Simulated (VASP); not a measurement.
# CaHI (P4/nmm) in VASP: notebook

CaHI is run at these levels: r2SCAN; tasks: single point.

Everything below comes from runs of VASP 6.6.1. Logs are shortened: lines on timing, memory, paths and dates and some standing lists are left out, and cuts for length are marked.

### 1 The cell of the first run

The structure is tetragonal, space group P4/nmm (No. 129). Conventional cell: a = 3.901 Å, b = 3.901 Å, c = 8.568 Å, α = 90.00°, β = 90.00°, γ = 90.00°. Within 3.1 Å of Ca (site symmetry 4mm) lie 4 H at 2.38 Å and 4 I at 3.10 Å. H (site symmetry -4m2) has 4 Ca at 2.38 Å and 4 H at 2.76 Å within 3.1 Å. I (site symmetry 4mm) has 5 Ca at 3.10 to 4.16 Å and 4 H at 3.40 Å and 8 I at 3.90 to 4.07 Å within 4.2 Å.

### 2 Single point, r2SCAN

The input, POSCAR:

```
CaHI
1.0
    3.9011740476      0.0000000000      0.0000000000
    0.0000000000      3.9011740476      0.0000000000
    0.0000000000      0.0000000000      8.5680169884
Ca H I
2 2 2
Direct
    0.0000000000      0.5000000000      0.1600000000
    0.5000000000      0.0000000000      0.8400000000
    0.0000000000      0.0000000000      0.0000000000
    0.5000000000      0.5000000000      0.0000000000
    0.0000000000      0.5000000000      0.6750000000
    0.5000000000      0.0000000000      0.3250000000
```

The input, INCAR.step1:

```
SYSTEM = CaHI
ALGO = Normal ; EDIFF = 1E-4
ENCUT = 520 ; GGA = PE
ISMEAR = 0 ; LASPH = .TRUE.
LCHARG = .FALSE. ; LREAL = .FALSE.
LWAVE = .TRUE. ; NBANDS = 27
NELM = 100 ; PREC = Accurate
SIGMA = 0.01
```

The input, INCAR.step2:

```
SYSTEM = CaHI
ALGO = Normal ; EDIFF = 1E-6
ENCUT = 520 ; ISIF = 2
ISMEAR = 0 ; ISTART = 1
LASPH = .TRUE. ; LCHARG = .FALSE.
LMIXTAU = .TRUE. ; LREAL = .FALSE.
LWAVE = .FALSE. ; METAGGA = R2SCAN
NBANDS = 27 ; NELM = 100
PREC = Accurate ; SIGMA = 0.01
```

The input, KPOINTS:

```
k-points
0
G
  4 4 2
  0 0 0
```

Potentials or basis: VASP PAW PBE potentials, release 64 (Ca_sv, H, I).

Command:

```sh
$ cat potpaw_PBE.64/Ca_sv/POTCAR potpaw_PBE.64/H/POTCAR potpaw_PBE.64/I/POTCAR > POTCAR
$ cp INCAR.step1 INCAR
$ mpirun -np 1 vasp_std > vasp.out
$ cp INCAR.step2 INCAR
$ mpirun -np 1 vasp_std > vasp.out
```

OUTCAR:

```text
SYSTEM = CaHI
   EDIFF = 1E-6
   ENCUT = 520
   ISIF = 2
   ISMEAR = 0
   ISTART = 1
   LASPH = .TRUE.
   LREAL = .FALSE.
   METAGGA = R2SCAN
   NELM = 100
   PREC = Accurate

 ion  position               nearest neighbor table
   1  0.000  0.500  0.160-   6 3.10   6 3.10   6 3.10   6 3.10
   2  0.500  0.000  0.840-   5 3.10   5 3.10   5 3.10   5 3.10
   3  0.000  0.000  0.000-
   4  0.500  0.500  0.000-
   5  0.000  0.500  0.675-   2 3.10   2 3.10   2 3.10   2 3.10
   6  0.500  0.000  0.325-   1 3.10   1 3.10   1 3.10   1 3.10

  LATTYP: Found a simple tetragonal cell.
 ALAT       =     3.9011740476
 C/A-ratio  =     2.1962662737

  Lattice vectors:

 A1 = (   3.9011740476,   0.0000000000,   0.0000000000)
 A2 = (   0.0000000000,   3.9011740476,   0.0000000000)
 A3 = (   0.0000000000,   0.0000000000,   8.5680169884)

Analysis of symmetry for initial positions (statically):
=====================================================================
 Subroutine PRICEL returns:
 Original cell was already a primitive cell.

 Routine SETGRP: Setting up the symmetry group for a
 simple tetragonal supercell.

 Subroutine GETGRP returns: Found 16 space group operations
 (whereof  8 operations were pure point group operations)
 out of a pool of 16 trial point group operations.

The static configuration has the point symmetry D_2d.
 The point group associated with its full space group is D_4h.

Analysis of symmetry for dynamics (positions and initial velocities):
=====================================================================
 Subroutine PRICEL returns:
 Original cell was already a primitive cell.

 Routine SETGRP: Setting up the symmetry group for a
 simple tetragonal supercell.

 Subroutine GETGRP returns: Found 16 space group operations
 (whereof  8 operations were pure point group operations)
 out of a pool of 16 trial point group operations.

The dynamic configuration has the point symmetry D_2d.
 The point group associated with its full space group is D_4h.

 Subroutine INISYM returns: Found 16 space group operations
 (whereof  8 operations are pure point group operations),
 and found     1 'primitive' translations

----------------------------------------------------------------------------------------

                                     Primitive cell

  volume of cell :     130.3980

  direct lattice vectors                    reciprocal lattice vectors
     3.901174048  0.000000000  0.000000000     0.256333090  0.000000000  0.000000000
     0.000000000  3.901174048  0.000000000     0.000000000  0.256333090  0.000000000
     0.000000000  0.000000000  8.568016988     0.000000000  0.000000000  0.116713121

  length of vectors
     3.901174048  3.901174048  8.568016988     0.256333090  0.256333090  0.116713121

  position of ions in fractional coordinates (direct lattice)
     0.000000000  0.500000000  0.160000000
     0.500000000  0.000000000  0.840000000
     0.000000000  0.000000000  0.000000000
     0.500000000  0.500000000  0.000000000
     0.000000000  0.500000000  0.675000000
     0.500000000  0.000000000  0.325000000

  ion indices of the primitive-cell ions
   primitive index   ion index
                 1           1
                 2           2
                 3           3
                 4           4
                 5           5
                 6           6

----------------------------------------------------------------------------------------

 KPOINTS: k-points

Automatic generation of k-mesh.
 Grid dimensions read from file:
 generate k-points for:    4    4    2

 Generating k-lattice:

  Cartesian coordinates                     Fractional coordinates (reciprocal lattice)
     0.064083273  0.000000000  0.000000000     0.250000000  0.000000000  0.000000000
     0.000000000  0.064083273  0.000000000     0.000000000  0.250000000  0.000000000
     0.000000000  0.000000000  0.058356560     0.000000000  0.000000000  0.500000000

  Length of vectors
     0.064083273  0.064083273  0.058356560

  Shift w.r.t. Gamma in fractional coordinates (k-lattice)
     0.000000000  0.000000000  0.000000000

 Subroutine IBZKPT returns following result:
 ===========================================

 Found     12 irreducible k-points:

 Following reciprocal coordinates:
            Coordinates               Weight
  0.000000  0.000000  0.000000      1.000000
  0.250000  0.000000  0.000000      4.000000
  0.500000  0.000000  0.000000      2.000000
  0.250000  0.250000  0.000000      4.000000
  0.500000  0.250000  0.000000      4.000000
  0.500000  0.500000  0.000000      1.000000
  0.000000  0.000000  0.500000      1.000000
  0.250000  0.000000  0.500000      4.000000
  0.500000  0.000000  0.500000      2.000000
  0.250000  0.250000  0.500000      4.000000
  0.500000  0.250000  0.500000      4.000000
  0.500000  0.500000  0.500000      1.000000
   k-points           NKPTS =     12   k-points in BZ     NKDIM =     12   number of bands    NBANDS=     27
[... 29 lines left out ...]
   NUPDOWN=      -1.0000    fix difference up-down
   EMIN   =  10.00;   EMAX   =-10.00  energy-range for DOS
   EFERMI =   0.00;   METHOD = LEGACY
   ISMEAR =     0;   SIGMA  =   0.01  broadening in eV -4-tet -1-fermi 0-gaus
   EFERMI_NEDOS =   21; number of points for ismear=-14 and -15
   IALGO  =     38    algorithm
   IMIX   =      4    mixing-type and parameters
     AMIX     =   0.40;   BMIX     =  1.00
     AMIX_MAG =   1.60;   BMIX_MAG =  1.00
  volume/ion in A,a.u.               =      21.73       146.66
  Fermi-wavevector in a.u.,A,eV,Ry     =   1.065987  2.014424 15.460692  1.136329
  Thomas-Fermi vector in A             =   2.201557
   LORBIT       =      0    0 simple, 1 ext, 2 COOP (PROOUT), +10 PAW based schemes
   METAGGA = R2SCAN    functional components
   LHFCALC =     F    Hartree Fock is set to
   AEXX    =    0.0000 exact exchange contribution
   IVDW    =     0    specifies the selected vdW correction
   LEPSILON=     F    determine dielectric tensor
   LRPA    =     F    only Hartree local field effects (RPA)
 non-spin polarized calculation
 Gauss-broadening in eV      SIGMA  =   0.01
  energy-cutoff  :      520.00
  volume of cell :      130.40
 maximum number of plane-waves:      3536
 NGX is ok and might be reduce to    30
   NGX = 15   NGY = 15   NGZ = 31

 number of electron      36.0000006 magnetization

 Free energy of the ion-electron system (eV)
  ---------------------------------------------------
  ext. energy  EPLUGINS =         0.00000000
  ---------------------------------------------------
  free energy    TOTEN  =       -77.45890493 eV

  energy without entropy =      -77.45890493  energy(sigma->0) =      -77.45890493

 E-fermi :   2.9035     XC(G=0):  -9.4506

 val. band max:        2.8265511483   @ k =   0.0000   0.0000   0.5000
 cond. band min:       6.3793994108   @ k =   0.0000   0.0000   0.5000
 fundamental gap:      3.5528482625
 Fermi energy:         2.9035427242

 k-point     1 :       0.0000    0.0000    0.0000
  band No.  band energies     occupation
      1     -38.1038      2.00000
      2     -38.0932      2.00000
      3     -18.3296      2.00000
      4     -18.2469      2.00000
      5     -18.2184      2.00000
      6     -18.2184      2.00000
[... 19 lines left out ...]
     26       9.2523      0.00000
     27       9.4698      0.00000

 k-point     2 :       0.2500    0.0000    0.0000
  band No.  band energies     occupation
      1     -38.0994      2.00000
      2     -38.0919      2.00000
      3     -18.3143      2.00000
      4     -18.2928      2.00000
      5     -18.2452      2.00000
      6     -18.2273      2.00000
[... 19 lines left out ...]
     26       9.4617      0.00000
     27       9.8318      0.00000

 k-point     3 :       0.5000    0.0000    0.0000
  band No.  band energies     occupation
      1     -38.0928      2.00000
      2     -38.0928      2.00000
      3     -18.3370      2.00000
      4     -18.3370      2.00000
      5     -18.2491      2.00000
      6     -18.2491      2.00000
[... 234 lines left out ...]
      1     -38.0901      2.00000
      2     -38.0901      2.00000
      3     -18.3202      2.00000
      4     -18.3202      2.00000
      5     -18.2534      2.00000
      6     -18.2534      2.00000
[... 19 lines left out ...]
     26       9.9004      0.00000
     27      10.1722      0.00000

 k-point    12 :       0.5000    0.5000    0.5000
  band No.  band energies     occupation
      1     -38.0874      2.00000
      2     -38.0874      2.00000
      3     -18.3182      2.00000
      4     -18.3182      2.00000
      5     -18.2609      2.00000
      6     -18.2609      2.00000
[... 19 lines left out ...]
     26      10.1244      0.00000
     27      10.1317      0.00000

------------------------ aborting loop because EDIFF is reached ----------------------------------------

  FORCE on cell =-STRESS in cart. coord.  units (eV):
  Direction    XX          YY          ZZ          XY          YZ          ZX
  --------------------------------------------------------------------------------------
  -------------------------------------------------------------------------------------
  Total        3.9355871      3.9355871      1.5515791      0.0000000      0.0000000     -0.0000000
  in kB       48.3558625     48.3558625     19.0639784      0.0000000      0.0000000     -0.0000000
  external PRESSURE =      38.5919012 kB  Pullay stress =       0.0000000 kB

 VOLUME and BASIS-vectors are now :
 -----------------------------------------------------------------------------
  energy-cutoff  :      520.00
  volume of cell :      130.40
      direct lattice vectors                 reciprocal lattice vectors
     3.901174048  0.000000000  0.000000000     0.256333090  0.000000000  0.000000000
     0.000000000  3.901174048  0.000000000     0.000000000  0.256333090  0.000000000
     0.000000000  0.000000000  8.568016988     0.000000000  0.000000000  0.116713121

 POSITION                                       TOTAL-FORCE (eV/Angst)
 -----------------------------------------------------------------------------------
      0.00000      1.95059      1.37088        -0.000000      0.000000     -1.057480
      1.95059      0.00000      7.19713         0.000000      0.000000      1.057480
      0.00000      0.00000      0.00000        -0.000000      0.000000     -0.000000
      1.95059      1.95059      0.00000        -0.000000     -0.000000     -0.000000
      0.00000      1.95059      5.78341        -0.000000     -0.000000     -0.453808
      1.95059      0.00000      2.78461        -0.000000      0.000000      0.453808
 -----------------------------------------------------------------------------------
    total drift:                                0.000000      0.000000      0.000000

  FREE ENERGIE OF THE ION-ELECTRON SYSTEM (eV)
  ---------------------------------------------------
  free  energy   TOTEN  =       -77.4589049340 eV

  energy  without entropy=      -77.4589049340  energy(sigma->0) =      -77.45890493
```

It took 68 s on 1 thread of Intel Xeon 8481C, shared host; peak memory 0.26 GiB.

Results:

| Property | Result |
| --- | --- |
| Free energy | -77.4589 eV |
| Pressure | 3.9 GPa |
| Largest force | 1.057 eV/Å |
| Band gap on the k mesh | 3.55 eV |

Forces in eV/Å, atoms in the order of the input:
```
Ca   0.000  0.000 -1.057
Ca   0.000  0.000  1.057
H    0.000  0.000  0.000
H    0.000  0.000  0.000
I    0.000  0.000 -0.454
I    0.000  0.000  0.454
```

Stress tensor (GPa, compression positive):
```
4.84 0.00 0.00
0.00 4.84 0.00
0.00 0.00 1.91
```

Levels at points of the mesh, in eV from the valence-band top:
```tsv
k point	band 14	band 15	band 16	band 17	band 18	band 19	band 20	band 21	band 22	band 23
(0.00, 0.00, 0.00)	-1.04	-1.04	-0.58	-0.58	-0.34	3.66	4.39	5.52	5.52	5.59
(0.50, 0.00, 0.00)	-2.40	-0.69	-0.69	-0.46	-0.46	4.15	4.15	5.40	5.40	5.84
(0.50, 0.50, 0.00)	-2.66	-1.63	-1.63	-1.38	-1.38	3.80	3.80	6.49	6.49	6.61
(0.00, 0.00, 0.50)	-1.05	-0.56	-0.56	-0.34	0.00	3.55	4.91	5.11	5.50	5.50
(0.50, 0.00, 0.50)	-1.79	-1.10	-1.10	-0.70	-0.70	4.62	4.62	5.56	5.56	5.95
(0.50, 0.50, 0.50)	-2.70	-1.67	-1.67	-1.33	-1.33	4.70	4.70	5.26	5.26	6.33
```

Caveat: the cell stands under pressure; the PAW data sets were made with another functional, which shifts forces and pressure a little; spin-orbit coupling is left out, which moves the levels of the heavy elements. r2SCAN opens gaps a little over a GGA but as a rule still falls short of measured ones.

### 3 Single point, r2SCAN

This run uses another cell than the first one, of 26.67 Å³/atom.

Edit POSCAR of step 2 so:

```diff
@@ -2,5 +2,5 @@
 1.0
-    3.9011740476      0.0000000000      0.0000000000
-    0.0000000000      3.9011740476      0.0000000000
-    0.0000000000      0.0000000000      8.5680169884
+    4.1767872474      0.0000000000      0.0000000000
+    0.0000000000      4.1767872474      0.0000000000
+    0.0000000000      0.0000000000      9.1733369635
 Ca H I
```

The input, INCAR.step1:

```
ALGO = Normal ; EDIFF = 1E-4
ENCUT = 520 ; GGA = PE
ISMEAR = 0 ; LASPH = True
LCHARG = False ; LREAL = False
LWAVE = True ; NBANDS = 27
NELM = 60 ; PREC = Accurate
SIGMA = 0.01
```

The input, INCAR.step2:

```
ALGO = Normal ; EDIFF = 1E-7
ENCUT = 520 ; ISIF = 2
ISMEAR = 0 ; ISTART = 1
LASPH = True ; LCHARG = False
LMIXTAU = True ; LREAL = False
LWAVE = False ; METAGGA = R2SCAN
NBANDS = 27 ; NELM = 60
PREC = Accurate ; SIGMA = 0.01
```

The input, KPOINTS:

```
k-points
0
Gamma
  4 4 2
```

Potentials or basis: VASP PAW PBE potentials, release 64 (Ca_sv, H, I).

Command:

```sh
$ cat potpaw_PBE.64/Ca_sv/POTCAR potpaw_PBE.64/H/POTCAR potpaw_PBE.64/I/POTCAR > POTCAR
$ cp INCAR.step1 INCAR
$ mpirun -np 1 vasp_std > vasp.out
$ cp INCAR.step2 INCAR
$ mpirun -np 1 vasp_std > vasp.out
```

Wall time 3.7 min (1 thread of Intel Xeon 8481C, shared host); peak memory 0.31 GiB.

It converged, with:

```
Free energy            : -77.4143 eV
Pressure               : -3.2 GPa
Largest force          : 0.850 eV/Å
Band gap on the k mesh : 3.78 eV (least direct gap 3.81 eV)
```

Forces on the atoms (eV/Å):
```
Ca   0.000  0.000 -0.850
Ca   0.000  0.000  0.850
H    0.000  0.000  0.000
H    0.000  0.000  0.000
I    0.000  0.000  0.138
I    0.000  0.000 -0.138
```

Stress tensor (GPa, compression positive):
```
-3.28  0.00  0.00
 0.00 -3.28  0.00
 0.00  0.00 -3.14
```

Levels at points of the mesh, in eV from the valence-band top:
| k point | band 16 | band 17 | band 18 | band 19 | band 20 | band 21 |
| --- | --- | --- | --- | --- | --- | --- |
| (0.00, 0.00, 0.00) | -0.58 | -0.58 | 0.00 | 3.87 | 4.42 | 5.18 |
| (0.50, 0.00, 0.00) | -0.61 | -0.36 | -0.36 | 4.25 | 4.25 | 5.15 |
| (0.50, 0.50, 0.00) | -1.22 | -1.01 | -1.01 | 3.78 | 3.78 | 5.93 |
| (0.00, 0.00, 0.50) | -0.57 | -0.09 | 0.00 | 3.81 | 4.45 | 4.81 |
| (0.50, 0.00, 0.50) | -0.78 | -0.62 | -0.62 | 4.53 | 4.53 | 5.24 |
| (0.50, 0.50, 0.50) | -1.24 | -0.96 | -0.96 | 4.40 | 4.40 | 4.99 |

Caveat: the cell stands under tension; the PAW data sets were made with another functional, which shifts forces and pressure a little; spin-orbit coupling is left out, which moves the levels of the heavy elements.

### 4 Single point, r2SCAN

This run uses another cell than the first one, of 22.72 Å³/atom.

Edit POSCAR of step 3 so:

```diff
@@ -2,5 +2,5 @@
 1.0
-    4.1767872474      0.0000000000      0.0000000000
-    0.0000000000      4.1767872474      0.0000000000
-    0.0000000000      0.0000000000      9.1733369635
+    3.9594091115      0.0000000000      0.0000000000
+    0.0000000000      3.9594091115      0.0000000000
+    0.0000000000      0.0000000000      8.6959166952
 Ca H I
```

The input, INCAR.step1:

```
SYSTEM = CaHI
PREC = Accurate ; ENCUT = 520
ISMEAR = 0 ; SIGMA = 0.01
LREAL = .False. ; LASPH = .True.
NELM = 100 ; NBANDS = 27
GGA = PE ; ALGO = Normal
EDIFF = 1E-4 ; LWAVE = .True.
LCHARG = .False.
```

The input, INCAR.step2:

```
SYSTEM = CaHI
PREC = Accurate ; ENCUT = 520
EDIFF = 1E-6 ; ISMEAR = 0
SIGMA = 0.01 ; LREAL = .False.
LASPH = .True. ; NELM = 100
ALGO = Normal ; ISIF = 2
LWAVE = .False. ; LCHARG = .False.
METAGGA = R2SCAN ; LMIXTAU = .True.
NBANDS = 27 ; ISTART = 1
```

The input, KPOINTS:

```
regular mesh
0
Gamma
  4 4 2
  0 0 0
```

Command:

```sh
$ cat potpaw_PBE.64/Ca_sv/POTCAR potpaw_PBE.64/H/POTCAR potpaw_PBE.64/I/POTCAR > POTCAR
$ cp INCAR.step1 INCAR
$ mpirun -np 1 vasp_std > vasp.out
$ cp INCAR.step2 INCAR
$ mpirun -np 1 vasp_std > vasp.out
```

It took 85 s on 1 thread of Intel Xeon 8481C, shared host; peak memory 0.28 GiB.

The run converged. Its results:

| Quantity | Value |
| --- | --- |
| Free energy | -77.5647 eV |
| Pressure | 1.8 GPa |
| Largest force | 1.001 eV/Å |
| Band gap on the k mesh | 3.65 eV |

Forces in eV/Å, atoms in the order of the input:
```
Ca   0.000  0.000 -1.001
Ca   0.000  0.000  1.001
H    0.000  0.000  0.000
H    0.000  0.000  0.000
I    0.000  0.000 -0.300
I    0.000  0.000  0.300
```

Stress tensor (GPa, compression positive):
```
2.44 0.00 0.00
0.00 2.44 0.00
0.00 0.00 0.42
```

Levels at points of the mesh, in eV from the valence-band top:
```
           k point  band 16  band 17  band 18  band 19  band 20  band 21
(0.00, 0.00, 0.00)    -0.56    -0.56    -0.23     3.75     4.43     5.48
(0.50, 0.00, 0.00)    -0.65    -0.41    -0.41     4.21     4.21     5.38
(0.50, 0.50, 0.00)    -1.51    -1.26    -1.26     3.83     3.83     6.48
(0.00, 0.00, 0.50)    -0.54    -0.23     0.00     3.65     4.92     5.03
(0.50, 0.00, 0.50)    -0.99    -0.65    -0.65     4.64     4.64     5.53
(0.50, 0.50, 0.50)    -1.54    -1.21    -1.21     4.68     4.68     5.22
```

Caveat: the PAW data sets were made with another functional, which shifts forces and pressure a little; spin-orbit coupling is left out, which moves the levels of the heavy elements. A k mesh can miss the band edges.

### 5 Overview

```csv
cell,gap on the mesh (eV),pressure (GPa),largest force (eV/Å)
"a = 3.901, b = 3.901, c = 8.568 Å, 6 atoms",3.55,3.9,1.06
"a = 4.177, b = 4.177, c = 9.173 Å, 6 atoms",3.78,-3.2,0.85
"a = 3.959, b = 3.959, c = 8.696 Å, 6 atoms",3.65,1.8,1.00
```

Alike in all rows: task single point; level r2SCAN; potentials or basis VASP PAW PBE potentials, release 64 (Ca_sv, H, I); no spin polarisation; k mesh 4 × 4 × 2; cutoff (eV) 520; smearing gaussian 0.01 eV.

Caveats: the PAW data sets were made with another functional, which shifts forces and pressure a little; spin-orbit coupling is left out, which moves the levels of the heavy elements; the cell stands under pressure (at least some runs); the cell stands under tension (at least some runs).

Total energies depend on the potentials used, so only differences within one code and one set of settings carry meaning.
